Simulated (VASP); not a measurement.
# YCu5 (P6/mmm) in VASP: single point with r2SCAN

Aim: the single point of YCu5 with r2SCAN.

All numbers are computed with VASP 6.6.1; they aren't measurements. Logs are shortened: lines on timing, memory, paths and dates and some standing lists are left out, and cuts for length are marked.

## Step 1: The cell of the first run

The structure is hexagonal, space group P6/mmm (No. 191). The conventional cell has a = 5.005 Å, b = 5.005 Å, c = 4.097 Å, α = 90.00°, β = 90.00°, γ = 120.00°. Y (site symmetry 6/mmm) has 18 Cu at 2.89 to 3.23 Å within 3.8 Å. Cu (site symmetry mmm) has 8 Cu at 2.50 to 2.51 Å and 4 Y at 3.23 Å within 3.3 Å. Cu (site symmetry -6m2) has 9 Cu at 2.51 to 2.89 Å and 3 Y at 2.89 Å within 3.3 Å.

## Step 2: Single point, r2SCAN

File POSCAR:

```
YCu5
1.0
    5.0050012358      0.0000000000      0.0000000000
   -2.5025006179      4.3344582162      0.0000000000
    0.0000000000      0.0000000000      4.0970000000
Y Cu
1 5
Direct
    0.0000000000      0.0000000000      0.0000000000
    0.5000000000      0.0000000000      0.5000000000
    0.5000000000      0.5000000000      0.5000000000
    0.0000000000      0.5000000000      0.5000000000
    0.3333333333      0.6666666667      0.0000000000
    0.6666666667      0.3333333333      0.0000000000
```

File INCAR.step1:

```
  PREC = Accurate
  ENCUT = 520
  ISMEAR = 0
  SIGMA = 0.1
  LREAL = F
  LASPH = T
  NELM = 100
  NBANDS = 42
  GGA = PE
  ALGO = Normal
  EDIFF = 1E-4
  LWAVE = T
  LCHARG = F
```

File INCAR.step2:

```
  PREC = Accurate
  ENCUT = 520
  EDIFF = 1E-7
  ISMEAR = 0
  SIGMA = 0.1
  LREAL = F
  LASPH = T
  NELM = 100
  ALGO = Normal
  ISIF = 2
  LWAVE = F
  LCHARG = T
  METAGGA = R2SCAN
  LMIXTAU = T
  LELF = T
  LVHAR = T
  NBANDS = 42
  ISTART = 1
```

File KPOINTS:

```
regular mesh
0
Gamma
  6 6 4
```

Potentials or basis: VASP PAW PBE potentials, release 64 (Y_sv, Cu).

Launch:

```
$ cat potpaw_PBE.64/Y_sv/POTCAR potpaw_PBE.64/Cu/POTCAR > POTCAR
$ cp INCAR.step1 INCAR
$ mpirun -np 1 vasp_std > vasp.out
$ cp INCAR.step2 INCAR
$ mpirun -np 1 vasp_std > vasp.out
```

OUTCAR:

```text
PREC = Accurate
   ENCUT = 520
   EDIFF = 1E-7
   ISMEAR = 0
   LREAL = F
   LASPH = T
   NELM = 100
   ISIF = 2
   METAGGA = R2SCAN
   ISTART = 1

 ion  position               nearest neighbor table
   1  0.000  0.000  0.000-   5 2.89   6 2.89   6 2.89   5 2.89   6 2.89   5 2.89   2 3.23   2 3.23
                             2 3.23   2 3.23   4 3.23   4 3.23   4 3.23   3 3.23   3 3.23   4 3.23
   2  0.500  0.000  0.500-   3 2.50   4 2.50   3 2.50   4 2.50   5 2.51   6 2.51   5 2.51   6 2.51
                             1 3.23   1 3.23   1 3.23   1 3.23
   3  0.500  0.500  0.500-   4 2.50   4 2.50   2 2.50   2 2.50   5 2.51   6 2.51   5 2.51   6 2.51
                             1 3.23   1 3.23   1 3.23   1 3.23
   4  0.000  0.500  0.500-   3 2.50   3 2.50   2 2.50   2 2.50   5 2.51   6 2.51   5 2.51   6 2.51
                             1 3.23   1 3.23   1 3.23   1 3.23
   5  0.333  0.667  0.000-   4 2.51   4 2.51   2 2.51   2 2.51   3 2.51   3 2.51   1 2.89   1 2.89
                             1 2.89
   6  0.667  0.333  0.000-   4 2.51   4 2.51   2 2.51   2 2.51   3 2.51   3 2.51   1 2.89   1 2.89
                             1 2.89

  LATTYP: Found a hexagonal cell.
 ALAT       =     5.0050012358
 C/A-ratio  =     0.8185812165

  Lattice vectors:

 A1 = (   5.0050012358,   0.0000000000,   0.0000000000)
 A2 = (  -2.5025006179,   4.3344582162,   0.0000000000)
 A3 = (   0.0000000000,   0.0000000000,   4.0970000000)

Analysis of symmetry for initial positions (statically):
=====================================================================
 Subroutine PRICEL returns:
 Original cell was already a primitive cell.

 Routine SETGRP: Setting up the symmetry group for a
 hexagonal supercell.

 Subroutine GETGRP returns: Found 24 space group operations
 (whereof 24 operations were pure point group operations)
 out of a pool of 24 trial point group operations.

The static configuration has the point symmetry D_6h.

Analysis of symmetry for dynamics (positions and initial velocities):
=====================================================================
 Subroutine PRICEL returns:
 Original cell was already a primitive cell.

 Routine SETGRP: Setting up the symmetry group for a
 hexagonal supercell.

 Subroutine GETGRP returns: Found 24 space group operations
 (whereof 24 operations were pure point group operations)
 out of a pool of 24 trial point group operations.

The dynamic configuration has the point symmetry D_6h.

 Subroutine INISYM returns: Found 24 space group operations
 (whereof 24 operations are pure point group operations),
 and found     1 'primitive' translations

[... 106 lines left out ...]
   POTIM  = 0.5000    time-step for ionic-motion
   TEBEG  =    0.0;   TEEND  =   0.0 temperature during run
   PSTRESS=    0.0 pullay stress
   NELECT =      66.0000    total number of electrons
   NUPDOWN=      -1.0000    fix difference up-down
   EMIN   =  10.00;   EMAX   =-10.00  energy-range for DOS
   EFERMI =   0.00;   METHOD = LEGACY
   ISMEAR =     0;   SIGMA  =   0.10  broadening in eV -4-tet -1-fermi 0-gaus
   EFERMI_NEDOS =   21; number of points for ismear=-14 and -15
   IALGO  =     38    algorithm
   IMIX   =      4    mixing-type and parameters
     AMIX     =   0.40;   BMIX     =  1.00
     AMIX_MAG =   1.60;   BMIX_MAG =  1.00
  volume/ion in A,a.u.               =      14.81        99.97
  Fermi-wavevector in a.u.,A,eV,Ry     =   1.482477  2.801474 29.902021  2.197737
  Thomas-Fermi vector in A             =   2.596258
   LORBIT       =      0    0 simple, 1 ext, 2 COOP (PROOUT), +10 PAW based schemes
   METAGGA = R2SCAN    functional components
   LHFCALC =     F    Hartree Fock is set to
   AEXX    =    0.0000 exact exchange contribution
   IVDW    =     0    specifies the selected vdW correction
   LEPSILON=     F    determine dielectric tensor
   LRPA    =     F    only Hartree local field effects (RPA)
 non-spin polarized calculation
 Gauss-broadening in eV      SIGMA  =   0.10
  energy-cutoff  :      520.00
  volume of cell :       88.88
 maximum number of plane-waves:      2427
 NGX is ok and might be reduce to    40
   NGX = 19   NGY = 19   NGZ = 15

 number of electron      65.9999977 magnetization

 Free energy of the ion-electron system (eV)
  ---------------------------------------------------
  ext. energy  EPLUGINS =         0.00000000
  ---------------------------------------------------
  free energy    TOTEN  =       -75.61437434 eV

  energy without entropy =      -75.59601168  energy(sigma->0) =      -75.60519301

 E-fermi :   6.2493     XC(G=0): -12.6560

 val. band max:        6.1946563597   @ k =   0.3333   0.0000   0.2500
 cond. band min:       6.2609955674   @ k =   0.0000   0.0000   0.0000
 fundamental gap:      0.0663392077
 Fermi energy:         6.2493104232

 k-point     1 :       0.0000    0.0000    0.0000
  band No.  band energies     occupation
      1     -38.1174      2.00000
      2     -17.4641      2.00000
      3     -17.4456      2.00000
      4     -17.4456      2.00000
      5      -2.5576      2.00000
      6       1.1081      2.00000
[... 934 lines left out ...]
     41      14.3644      0.00000
     42      14.5504      0.00000

------------------------ aborting loop because EDIFF is reached ----------------------------------------

  FORCE on cell =-STRESS in cart. coord.  units (eV):
  Direction    XX          YY          ZZ          XY          YZ          ZX
  --------------------------------------------------------------------------------------
  -------------------------------------------------------------------------------------
  Total       -0.4058046     -0.4058046     -2.3859275     -0.0000000     -0.0000000      0.0000000
  in kB       -7.3151383     -7.3151383    -43.0093465     -0.0000000     -0.0000000      0.0000000
  external PRESSURE =     -19.2132077 kB  Pullay stress =       0.0000000 kB

 VOLUME and BASIS-vectors are now :
 -----------------------------------------------------------------------------
  energy-cutoff  :      520.00
  volume of cell :       88.88
      direct lattice vectors                 reciprocal lattice vectors
     5.005001236  0.000000000  0.000000000     0.199800150  0.115354671  0.000000000
    -2.502500618  4.334458216  0.000000000     0.000000000  0.230709341  0.000000000
     0.000000000  0.000000000  4.097000000     0.000000000  0.000000000  0.244081035

 POSITION                                       TOTAL-FORCE (eV/Angst)
 -----------------------------------------------------------------------------------
      0.00000      0.00000      0.00000         0.000000      0.000000      0.000000
      2.50250      0.00000      2.04850         0.000000      0.000000      0.000000
      1.25125      2.16723      2.04850        -0.000000      0.000000      0.000000
     -1.25125      2.16723      2.04850        -0.000000      0.000000      0.000000
     -0.00000      2.88964      0.00000         0.000000      0.000000      0.000000
      2.50250      1.44482      0.00000        -0.000000     -0.000000     -0.000000
 -----------------------------------------------------------------------------------
    total drift:                               -0.000000     -0.000000     -0.000000

  FREE ENERGIE OF THE ION-ELECTRON SYSTEM (eV)
  ---------------------------------------------------
  free  energy   TOTEN  =       -75.6143743420 eV

  energy  without entropy=      -75.5960116790  energy(sigma->0) =      -75.60519301
```

OUTCAR.step1:

```text
PREC = Accurate
   ENCUT = 520
   ISMEAR = 0
   LREAL = F
[... 1183 lines left out ...]
      1.25125      2.16723      2.04850        -0.000000      0.000000      0.000000
     -1.25125      2.16723      2.04850        -0.000000      0.000000      0.000000
     -0.00000      2.88964      0.00000         0.000000      0.000000      0.000000
      2.50250      1.44482      0.00000        -0.000000     -0.000000      0.000000
 -----------------------------------------------------------------------------------
    total drift:                               -0.000000     -0.000000     -0.000000

  FREE ENERGIE OF THE ION-ELECTRON SYSTEM (eV)
  ---------------------------------------------------
  free  energy   TOTEN  =       -26.2777752602 eV

  energy  without entropy=      -26.2593327642  energy(sigma->0) =      -26.26855401
```

Run time: 8.6 min. Hardware: 1 thread of Intel Xeon Platinum 8259CL at 2.50GHz (Skylake/Cascade Lake), shared host; peak memory 0.27 GiB.

Results:

* Free energy: -75.6144 eV
* Pressure: -1.9 GPa
* Band gap on the k mesh: zero (bands 33 and 34 overlap by 1.37 eV)

Stress tensor (GPa, compression positive):
```
-0.73  0.00  0.00
 0.00 -0.73  0.00
 0.00  0.00 -4.30
```

Caveat: the k points lie up to 0.38 Å⁻¹ apart, too coarse for converged energies and pressures of a metal; the PAW data sets were made with another functional, which shifts forces and pressure a little.

The gap in the log of VASP goes by the Fermi energy; the results here count the filled bands.